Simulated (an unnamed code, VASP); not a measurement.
**PdRu2W in two plane-wave programs**

One calculation is typed for both programs; each brings its own data sets and cutoff. How far apart do they land? The cell is invented: Sites of the MoPdRu2 structure (space group 187) filled with other elements, volume scaled by an estimate. It may not be a known or stable phase.

Calculated with the unnamed code; plane waves, with VASP 6.6.1 beside it; relaxation of cell and atoms at PBE.

## 1. Set-up

It takes space group P-6m2 (No. 187, hexagonal). Conventional cell: a = 2.784 Å, b = 2.784 Å, c = 8.929 Å, α = 90.00°, β = 90.00°, γ = 120.00°. Nearest to W lie 6 Ru at 2.69 Å and 6 W at 2.78 Å. Nearest to Pd lie 6 Pd at 2.78 Å and 6 Ru at 2.81 Å. Nearest to Ru lie 3 W at 2.69 Å and 6 Ru at 2.78 Å and 3 Pd at 2.81 Å. Sites of the MoPdRu2 structure (space group 187) filled with other elements, volume scaled by an estimate. Farther neighbours are not listed.

## 2. The unnamed code: relaxation of cell and atoms, PBE

The unnamed code runs on its default PAW (the set named soft_2) files.

The relaxed volume is the usual yardstick between codes: its relative difference is about their pressure difference at one cell divided by the bulk modulus.

The input, input.yaml:

```yaml
crystal:
  lattice:
    - [2.784202, 0.0, 0.0]
    - [-1.392101, 2.41119, 0.0]
    - [0.0, 0.0, 8.929193]
  atoms:
    - { symbol: W, position: [0.0, 0.0, 0.0] }
    - { symbol: Pd, position: [0.0, 0.0, 0.5] }
    - { symbol: Ru, position: [0.66666667, 0.33333333, 0.242151] }
    - { symbol: Ru, position: [0.66666667, 0.33333333, 0.757849] }
hamiltonian:
  xc: pbe
  pseudopotentials: { kind: paw }
kpoints:
  mp_grid: { grid: [9, 9, 3] }
scf:
  occupations: { method: fermi_dirac, width: 0.05 }
relax:
  f_tol: 0.01
  max_steps: 60
  cell: { stress_tol: 0.05 }
output:
  forces: true
  stress: true
  write_density: true
  write_potential: true
  elf: true
  volumetric_format: npy
```

Started as:

```sh
dft run input.yaml --threads 4 --pin off --max-ram 9216MiB --backend cpu --events-out ev --progress --plain --runs-dir out
```

Numbers of over 12 decimals in the logs are rounded to 6 here.

Output:

```text
Engine: dft, aarch64-unknown-linux-gnu
Pseudopotentials: kind: paw
Pseudopotential: W, paw, valence charge 14, recommended cutoff 420 eV (normal), W.paw
Pseudopotential: Pd, paw, valence charge 18, recommended cutoff 420 eV (normal), Pd.paw
Pseudopotential: Ru, paw, valence charge 16, recommended cutoff 420 eV (normal), Ru.paw
Functional definition: PBE
  parameter kappa = 0.804
  parameter beta = 0.066725
  exchange = pbe_x(kappa = kappa, mu = beta*pi^2/3)
  correlation = pbe_c(beta = beta)
Crystal: 4 atoms, lattice volume = 59.944 Å³
Basis set: ecut = 420 eV, 1169 PW (Γ), exchange–correlation on 40×40×120 points (8 copies of the dense FFT grid, shifted against one another)
Bands: 39, of which v1, the nominal top of the filled ones, is band 32 counted from 1 (31 counted from 0)
Symmetry: 12 space group operations
Space group: P-6m2 (ITA 187), of the structure as read, at distance tolerance 3.9e-5 Å
k-points: 24 of 243 (time reversal used)
Non-local potential: W, projectors of the file, l = 0: 3, l = 1: 2, l = 2: 2, l = 3: 1
Non-local potential: Pd, projectors of the file, l = 0: 2, l = 1: 2, l = 2: 2, l = 3: 1
Non-local potential: Ru, projectors of the file, l = 0: 3, l = 1: 2, l = 2: 2, l = 3: 1
PAW form: soft (Blöchl's): semilocal exchange-correlation on the pseudo side does not see the compensation charge
PAW one-centre angular grid: W, 590 points (default); XC on 64 Gauss nodes
PAW one-centre angular grid: Pd, 590 points (default); XC on 64 Gauss nodes
PAW one-centre angular grid: Ru, 590 points (default); XC on 64 Gauss nodes
Initial density: superposition of atomic densities (neutral atoms: chi_scale 0, normalization atom), corrected by the library's trained network
Initial wavefunctions: pseudopotential atomic-orbital guess
Functional: x = pbe(κ = 0.804, μ = 0.219515), c = pbe(β = 0.066725)
SCF iter   1: F=—  HF=-29114.730713 eV  |F-HF|=—  |Δ(HF+E_count)|=         —  Δρ=1.64e-2  dr2=8.28e-1  ethr=1.77e-3  ⟨swp⟩=6.2  Hψ=3233  notcnv=0
preconditioner: auto → Kerker (q_TF=auto, 2.758 Å⁻¹)  [metal: Δε(μ)=0.048 eV  Ē_g=5.297 eV  σ=0.050 eV  W_gap=0.23  n_scr=24 (ndim 8)  ℏωp=27.1 eV  f_vac=0.000  D(μ)=4.49/eV (n_scr^D=52)]
SCF iter   2: F=—  HF=-29114.707837 eV  |F-HF|=—  |Δ(HF+E_count)|=   2.29e-2  Δρ=8.37e-3  dr2=2.95e-1  ethr=1.29e-3  ⟨swp⟩=1.0  Hψ=1128  notcnv=0
SCF iter   3: F=—  HF=-29114.694344 eV  |F-HF|=—  |Δ(HF+E_count)|=   1.35e-2  Δρ=1.53e-3  dr2=1.12e-2  ethr=4.61e-4  ⟨swp⟩=1.6  Hψ=941  notcnv=0
SCF iter   4: F=—  HF=-29114.693802 eV  |F-HF|=—  |Δ(HF+E_count)|=   5.42e-4  Δρ=5.32e-4  dr2=6.80e-4  ethr=1.74e-5  ⟨swp⟩=1.0  Hψ=910  notcnv=0  defer=4
SCF iter   5: F=—  HF=-29114.693722 eV  |F-HF|=—  |Δ(HF+E_count)|=   8.03e-5  Δρ=1.79e-4  dr2=8.09e-5  ethr=1.06e-6  ⟨swp⟩=2.2  Hψ=1227  notcnv=0  defer=4
SCF iter   6: F=—  HF=-29114.693710 eV  |F-HF|=—  |Δ(HF+E_count)|=   1.21e-5  Δρ=4.42e-5  dr2=2.07e-6  ethr=1.26e-7  ⟨swp⟩=1.5  Hψ=1031  notcnv=0  defer=13
SCF iter   7: F=-29114.693709 eV  HF=-29114.693709 eV  |F-HF|=3.75e-8  |Δ(HF+E_count)|=   3.64e-7  Δρ=1.02e-5  dr2=7.65e-8  ethr=1.56e-10  ⟨swp⟩=7.0  Hψ=6460  notcnv=0
SCF 1 converged in 7 iterations: F = -29114.693709 eV  dr2 = 7.65e-8
  greatest PAW one-centre occupation: 1.000 electrons in one spin orbital (limit 2), on the W atom at site 0 (counted from 0), in its partial waves of l = 0
relax step   1: F+E_penalty+E_count = -29114.69370937 eV  Δ(F+E_penalty+E_count) = +0.000e0 eV  max|allowed force component| = 3.113e-4 eV/Å  Δτ_max = 0.0000 Å  P = -2.515 GPa  Ω = 59.944 Å³  (7 SCF iters, dr2 threshold 1.00e-7 eV, accepted)
[...]
relax step   2: F+E_penalty+E_count = -29114.68694768 eV  Δ(F+E_penalty+E_count) = +6.762e-3 eV  max|allowed force component| = 7.444e-2 eV/Å  Δτ_max = 0.0067 Å  P = +4.310 GPa  Ω = 58.362 Å³  energy of the carried Pulay correction = +6.637e-4 eV  (6 SCF iters, dr2 threshold 4.00e-7 eV, rejected (line search))
[...]
relax step   3: F+E_penalty+E_count = -29114.69907322 eV  Δ(F+E_penalty+E_count) = -5.364e-3 eV  max|allowed force component| = 1.183e-2 eV/Å  Δτ_max = 0.0039 Å  P = -0.063 GPa  Ω = 59.335 Å³  energy of the carried Pulay correction = +2.532e-4 eV  (9 SCF iters, accepted)
[...]
relax step   4: F+E_penalty+E_count = -29114.69910070 eV  Δ(F+E_penalty+E_count) = -2.747e-5 eV  max|allowed force component| = 4.555e-3 eV/Å  Δτ_max = 0.0007 Å  P = +0.016 GPa  Ω = 59.311 Å³  energy of the carried Pulay correction = +2.631e-4 eV  (6 SCF iters, dr2 threshold 2.23e-8 eV, accepted)
[...]
relax step   5: F+E_penalty+E_count = -29114.69880032 eV  Δ(F+E_penalty+E_count) = +3.004e-4 eV  max|allowed force component| = 4.623e-3 eV/Å  Δτ_max = 0.0000 Å  P = +0.022 GPa  Ω = 59.311 Å³  stress off target by 4.41e-2 GPa  SCF on the basis re-selected at this cell (its energy is not comparable with the rows above)  (10 SCF iters)
basis re-selected at this cell: Δ(F+E_penalty+E_count) = +3.004e-4 eV, ΔP = +0.007 GPa vs the last step (what re-selecting the basis moved, of the pressure what is left beyond the Pulay correction that the steps carried, after the strain that the cell walked since its last selection, with what the two solves' SCF thresholds leave and, on support functions, any second-order correction that the steps lacked; it is no m [...]
SCF converged after 10 iterations
Free energy (F): -29114.698800 eV
Harris-Foulkes:  -29114.698800 eV  (|F-HF|=3.64e-12)
Internal energy: -29114.659256 eV  (E = F + TS)
E sigma→0 (E₀):  -29114.679028 eV
Entropy (-TS):   -0.039544 eV (-9.886 meV/atom)
Fermi energy:    21.397146 eV
--- Per-component energies (eV) ---
  E_band       = -361.186333
  E_kinetic    = 1992.454598
  E_local      = -5137.137355  (includes V_loc(G=0)·N_el)
  E_nonlocal   = 904.801143
  E_hartree    = 1852.702226
  E_xc         = -816.417802
  E_vxc        = -928.457071  (∫ρ·V_xc dr)
  E_paw        = -19234.493688  (= ΣΔE_a)
  E_vpaw       = -898.251919  (= ΣTr[D̂ρ^β])
  E_aug_tail   = -0.000181  (compensation charges beyond the density's cutoff)
  E_ewald      = -8676.568197
  E_smearing   = -0.039544  (= −TS)
  E_closure    = -0.000000  (closes the sum)
  Σ components = -29114.698800   (vs F -29114.698800, Δ=0.00e0)
--- Forces (eV/Å), atoms counted from 1 ---
  atom   1  W      0.00000000    -0.00000000     0.00000000
  atom   2  Pd     0.00000000    -0.00000000     0.00000000
  atom   3  Ru     0.00000000     0.00000000     0.00462286
  atom   4  Ru     0.00000000     0.00000000    -0.00462286
  max |Σ_I F_I| component: 6.65e-17 eV/Å
--- Stress (GPa, compression-positive) ---
        0.011044       0.000000       0.000000
       -0.000000       0.011044       0.000000
        0.000000       0.000000       0.044132
  P = ⅓ Tr σ = 0.0221 GPa (0.221 kbar)
--- Band table (eV; the first three rows and the last of 24) ---
  k-point 0: bands = [... 28 lower, 20.0227, 20.0227, 20.3439, 20.5088, 20.5088, 21.6046, 21.6046, 22.6123, ... 3 higher]
  k-point 1: bands = [... 28 lower, 20.1750, 20.1750, 20.5192, 20.5192, 20.5234, 21.4666, 21.4666, 21.7470, ... 3 higher]
  k-point 2: bands = [... 28 lower, 19.9240, 20.0169, 20.2216, 20.6134, 20.7308, 20.7421, 21.5546, 22.8445, ... 3 higher]
  k-point 23: bands = [... 28 lower, 19.9158, 20.5643, 21.2507, 21.8305, 23.0071, 23.2026, 23.2666, 25.0558, ... 3 higher]
--- Relaxed structure (4 steps of the walk, 3 accepted, 1 SCFs on fresh bases) ---
  F+E_penalty+E_count = -29114.69880032 eV   max|allowed force component| = 4.623e-3 eV/Å   (the final SCF, on the basis selected at the relaxed cell)
  cell:  # Å, volume = 59.3115 Å³
    - [2.772775, 0.0, 0.0]
    - [-1.386387, 2.401293, 0.0]
    - [0.0, 0.0, 8.907975]
  atoms:
    - { symbol: W, position: [-9.251858607474694e-18, -1.8503717008154234e-17, 0.0] }
    - { symbol: Pd, position: [-9.251858607474694e-18, -1.8503717008154234e-17, 0.500000] }
    - { symbol: Ru, position: [0.666667, 0.333333, 0.242663] }
    - { symbol: Ru, position: [0.666667, 0.333333, 0.757337] }
```

Wall time 8.3 s (4 threads of Arm Neoverse V1, shared host); peak memory 0.41 GiB.

## 3. VASP: relaxation of cell and atoms, PBE

The same cell, functional, mesh and smearing now go to VASP, with its own data sets and cutoff.

Lines of VASP's logs that name or quote its potential files are left out.

The input, INCAR:

```
SYSTEM = PdRu2W
PREC = Accurate
ENCUT = 400
EDIFF = 1E-06
NELM = 100
ISMEAR = -1
SIGMA = 0.05
LREAL = .FALSE.
ALGO = Normal
GGA = PE
NBANDS = 28
LORBIT = 11
LWAVE = .FALSE.
LCHARG = .FALSE.
KPAR = 2
IBRION = 2
NSW = 60
ISIF = 3
EDIFFG = -0.01
```

The input, POSCAR:

```
PdRu2W
1.0
    2.7842020000      0.0000000000      0.0000000000
   -1.3921010000      2.4111900000      0.0000000000
    0.0000000000      0.0000000000      8.9291930000
W Pd Ru
1 1 2
Direct
    0.0000000000      0.0000000000      0.0000000000
    0.0000000000      0.0000000000      0.5000000000
    0.6666666700      0.3333333300      0.2421510000
    0.6666666700      0.3333333300      0.7578490000
```

The input, KPOINTS:

```
Automatic mesh
0
Gamma
9 9 3
0 0 0
```

PAW data sets: W, Pd and Ru_pv (PBE family, release 64).

Started as:

```sh
mpirun -np 2 vasp_std
```

Output:

```text
[banner, memory and clock lines left out]
running    2 mpi-ranks, on    1 nodes
 distrk:  each k-point on    1 cores,    2 groups
 distr:  one band on    1 cores,    1 groups

 POSCAR found type information on POSCAR W PdRu
 POSCAR found :  3 types and       4 ions
 LDA part: xc-table for (Slater+PW92), standard interpolation
 POSCAR, INCAR and KPOINTS ok, starting setup
 FFT: planning ... GRIDC
 FFT: planning ... GRID_SOFT
 FFT: planning ... GRID
 WAVECAR not read
 entering main loop
       N       E                     dE             d eps       ncg     rms          rms(c)
DAV:   1     0.326893293554E+03    0.32689E+03   -0.22416E+04  1536   0.132E+03
DAV:   2    -0.264365460018E+02   -0.35333E+03   -0.34156E+03  1460   0.400E+02
DAV:   3    -0.386224247701E+02   -0.12186E+02   -0.11591E+02  1644   0.740E+01
DAV:   4    -0.388506566561E+02   -0.22823E+00   -0.22733E+00  1548   0.939E+00
DAV:   5    -0.388566433176E+02   -0.59867E-02   -0.59756E-02  1692   0.145E+00    0.273E+01
DAV:   6    -0.397576912599E+02   -0.90105E+00   -0.31234E+01  1640   0.375E+01    0.181E+01
DAV:   7    -0.373911046883E+02    0.23666E+01   -0.20932E+01  1676   0.292E+01    0.877E+00
DAV:   8    -0.364986175353E+02    0.89249E+00   -0.52935E+00  1660   0.155E+01    0.493E+00
DAV:   9    -0.363650280625E+02    0.13359E+00   -0.11811E+00  1564   0.829E+00    0.201E+00
DAV:  10    -0.363498682115E+02    0.15160E-01   -0.21025E-01  1472   0.369E+00    0.105E+00
DAV:  11    -0.363407119206E+02    0.91563E-02   -0.46859E-02  1560   0.197E+00    0.258E-01
DAV:  12    -0.363404955224E+02    0.21640E-03   -0.19359E-03  1500   0.297E-01    0.116E-01
DAV:  13    -0.363404104931E+02    0.85029E-04   -0.45063E-04  1640   0.163E-01    0.258E-02
DAV:  14    -0.363404120605E+02   -0.15673E-05   -0.32711E-05  1508   0.373E-02    0.759E-03
DAV:  15    -0.363404120610E+02   -0.56662E-09   -0.22983E-06  1032   0.112E-02
   1 F= -.36340412E+02 E0= -.36319895E+02  d E =-.363404E+02
[... from here on, the cycles between the ionic steps are left out ...]
   2 F= -.36275542E+02 E0= -.36257424E+02  d E =0.648703E-01
   3 F= -.36351256E+02 E0= -.36331416E+02  d E =-.108444E-01
   4 F= -.36351258E+02 E0= -.36331429E+02  d E =-.108461E-01
   5 F= -.36351692E+02 E0= -.36332249E+02  d E =-.433449E-03
   6 F= -.36351689E+02 E0= -.36332282E+02  d E =-.431118E-03
   7 F= -.36351692E+02 E0= -.36332267E+02  d E =-.433476E-03
   8 F= -.36351692E+02 E0= -.36332265E+02  d E =-.434112E-03
 curvature:  -0.17 expect dE=-0.230E-04 dE for cont linesearch -0.450E-06
 ZBRENT: accuracy reached
 trial: gam= 0.18153 g(F)=  0.524E-04 g(S)=  0.836E-04 ort =-0.521E-04 (trialstep = 0.861E+00)
 search vector abs. value=  0.151E-03
 bond charge predicted
       N       E                     dE             d eps       ncg     rms          rms(c)
DAV:   1    -0.363516264722E+02    0.65958E-04   -0.37849E-02  1440   0.256E+00    0.714E-02
DAV:   2    -0.363517853317E+02   -0.15886E-03   -0.25101E-03  1344   0.429E-01    0.390E-02
DAV:   3    -0.363517755213E+02    0.98104E-05   -0.15820E-04  1692   0.982E-02    0.421E-02
DAV:   4    -0.363517552687E+02    0.20253E-04   -0.64386E-05  1660   0.603E-02    0.163E-02
DAV:   5    -0.363517572746E+02   -0.20059E-05   -0.27151E-05  1556   0.360E-02    0.173E-02
DAV:   6    -0.363517540172E+02    0.32574E-05   -0.19366E-05  1412   0.325E-02    0.731E-03
DAV:   7    -0.363517542713E+02   -0.25412E-06   -0.72384E-07   704   0.616E-03
   9 F= -.36351754E+02 E0= -.36332295E+02  d E =-.619750E-04
 trial-energy change:   -0.000062  1 .order   -0.000069   -0.000109   -0.000029
 step:   1.1680(harm=  1.1680)  dis= 0.00203  next Energy=   -36.351766 (dE=-0.739E-04)
 reached required accuracy - stopping structural energy minimisation
```

OUTCAR, selected parts (step 3):

```text
ion  position               nearest neighbor table
   1  0.000  0.000  0.000-   3 2.69   4 2.69   3 2.69   4 2.69   3 2.69   4 2.69
   2  0.000  0.000  0.500-   3 2.81   4 2.81   3 2.81   4 2.81   3 2.81   4 2.81
   3  0.667  0.333  0.242-   1 2.69   1 2.69   1 2.69   2 2.81   2 2.81   2 2.81
   4  0.667  0.333  0.758-   1 2.69   1 2.69   1 2.69   2 2.81   2 2.81   2 2.81

  LATTYP: Found a hexagonal cell.
 ALAT       =     2.7842020000
 C/A-ratio  =     3.2070923733

 Subroutine GETGRP returns: Found 12 space group operations
 (whereof 12 operations were pure point group operations)

The static configuration has the point symmetry D_3h.

 Found     24 irreducible k-points:

   k-points           NKPTS =     24   k-points in BZ     NKDIM =     24   number of bands    NBANDS=     28

   dimension x,y,z NGX =    18 NGY =   18 NGZ =   60
   dimension x,y,z NGXF=    36 NGYF=   36 NGZF=  120

   ENCUT  =  400.0 eV  29.40 Ry    5.42 a.u.   4.54  4.54 14.56*2*pi/ulx,y,z

   NELECT =      44.0000    total number of electrons

 k-points in reciprocal lattice and weights: Automatic mesh
   0.00000000  0.00000000  0.00000000       0.004
   0.11111111 -0.00000000  0.00000000       0.025
   0.22222222 -0.00000000  0.00000000       0.025
   0.33333333 -0.00000000  0.00000000       0.025
   0.44444444 -0.00000000  0.00000000       0.025
   0.11111111  0.11111111  0.00000000       0.025
   0.22222222  0.11111111  0.00000000       0.049
   0.33333333  0.11111111  0.00000000       0.049
   0.44444444  0.11111111  0.00000000       0.025
[...]
0.33333333  0.22222222  0.33333333       0.099
   0.33333333  0.33333333  0.33333333       0.016

 average (electrostatic) potential at core
       1 -34.9675       2 -70.5508       3 -69.3931       4 -69.3931

 E-fermi :  10.1259

 k-point     1 :       0.0000    0.0000    0.0000
  band No.  band energies     occupation
    ...
     19       8.7468      2.00000
     20       8.7468      2.00000
     21       9.0503      2.00000
     22       9.2334      2.00000
     23       9.2334      2.00000
     24      10.3385      0.02809
     25      10.3385      0.02809
     26      11.3359      0.00000
     27      11.4465      0.00000
     28      11.4465      0.00000

 k-point     2 :       0.1111   -0.0000    0.0000
  band No.  band energies     occupation
    ...
     20       8.7394      2.00000
     21       8.9336      2.00000
     22       9.3304      2.00000
     23       9.4524      2.00000
     24       9.4706      2.00000
     25      10.2861      0.07802
     26      11.5784      0.00000
     27      11.5919      0.00000
     28      11.7023      0.00000

 k-point     3 :       0.2222   -0.0000    0.0000
  band No.  band energies     occupation
    ...
     20       8.9276      2.00000
     21       9.0759      2.00000
     22       9.5273      1.99999
     23       9.6607      1.99982
     24       9.8235      1.99529
     25      10.3010      0.05852
     26      12.1787      0.00000
     27      12.1824      0.00000
     28      12.3913      0.00000

  Total        0.0137195      0.0137195     -0.0170779      0.0000000      0.0000000      0.0000000
  in kB        0.3723965      0.3723966     -0.4635548      0.0000000      0.0000000      0.0000000
  external PRESSURE =       0.0937461 kB  Pullay stress =       0.0000000 kB

  energy-cutoff  :      400.00
  volume of cell :       59.03
      direct lattice vectors                 reciprocal lattice vectors
     2.767079742 -0.000000000 -0.000000000     0.361391826  0.208649639  0.000000000
    -1.383539871  2.396361683  0.000000000     0.000000000  0.417299278 -0.000000000
    -0.000000000  0.000000000  8.901635483     0.000000000  0.000000000  0.112338907

 POSITION                                       TOTAL-FORCE (eV/Angst)
 -----------------------------------------------------------------------------------
      2.76708     -0.00000     -0.00000        -0.000000      0.000000     -0.000000
      2.76708     -0.00000      4.45082        -0.000000      0.000000      0.000000
      1.38354      0.79879      2.15954        -0.000000     -0.000000      0.005827
      1.38354      0.79879      6.74210         0.000000     -0.000000     -0.005827
 -----------------------------------------------------------------------------------
    total drift:                               -0.000026      0.000018      0.000000

  FREE ENERGIE OF THE ION-ELECTRON SYSTEM (eV)
  ---------------------------------------------------
  free  energy   TOTEN  =       -36.3517542713 eV

  energy  without entropy=      -36.3128353772  energy(sigma->0) =      -36.33229482

 reached required accuracy - stopping structural energy minimisation

 total charge
# of ion       s       p       d       tot
------------------------------------------
    1        0.715   0.712   4.243   5.670
    2        0.515   0.505   8.453   9.472
    3        0.384   6.250   5.977  12.611
    4        0.384   6.250   5.977  12.611
--------------------------------------------------
tot          1.998  13.717  24.650  40.364

[... 3 further parts left out ...]
```

CONTCAR:

```
PdRu2W
   1.00000000000000
     2.7670797416093698   -0.0000000000000000   -0.0000000000000000
    -1.3835398708046849    2.3963616830201571    0.0000000000000000
    -0.0000000000000000    0.0000000000000000    8.9016354827382127
  W               Pd              Ru
     1     1     2
Direct
     1.0000000000000000    0.0000000000000000    0.0000000000000000
     1.0000000000000000    0.0000000000000000    0.5000000000000000
     0.6666666699999979    0.3333333300000021    0.2426002180466132
     0.6666666699999979    0.3333333300000021    0.7573997819533869
```

## 4. Side by side

Known differences besides the PAW data sets themselves: both relaxations stop at a tolerance, which leaves soft axes loose, and VASP keeps its plane-wave basis; the data sets hold 64 valence electrons in the unnamed code (default PAW (the set named soft_2) files) and 44 in VASP; the cutoff is 420 eV in the unnamed code and 400 eV in VASP; VASP leaves aspherical gradient terms in its spheres out (LASPH is not set), the unnamed code keeps them; the unnamed code adds a Pulay correction to the stress that steers its cell, VASP none. Total energies have different zeros and are not compared.

The two programs side by side:

| quantity | unnamed code | VASP | difference |
| --- | --- | --- | --- |
| volume (Å³) | 59.31 | 59.03 | +0.48 % |
| edge a after relaxation, in the typed setting (Å) | 2.773 | 2.767 | +0.21 % |
| edge c after relaxation, in the typed setting (Å) | 8.908 | 8.902 | +0.07 % |

The walks stopped with 0.02 GPa left in the unnamed code and 0.01 GPa in VASP; each walk ends within a tolerance, so the volume difference is uncertain by about these residues over the bulk modulus, most in soft cells.

## 5. Outcome

| Item | Value |
| --- | --- |
| difference in volume (relaxation of cell and atoms, PBE) | 0.48 % |

The difference in volume is 0.48 % (relaxation of cell and atoms, PBE), within the 1.2 % picked in this series as the mark of a large difference, as far as the stopping tolerances let one tell. How closely two codes agree says nothing of how well the functional describes the real material.

[Lines on the potential files, build, host, timing and source positions are cut from VASP's logs without a mark.]

[Logs are printed without paths, hosts, clocks, repeated set-up lines and the standing remarks that a program may print on its own settings, such as how far it seeks lower states.]

[Hosts, paths, dates, database ids (printed as entryN), source tags and the programs' standing remarks are cut or masked in the printed files.]
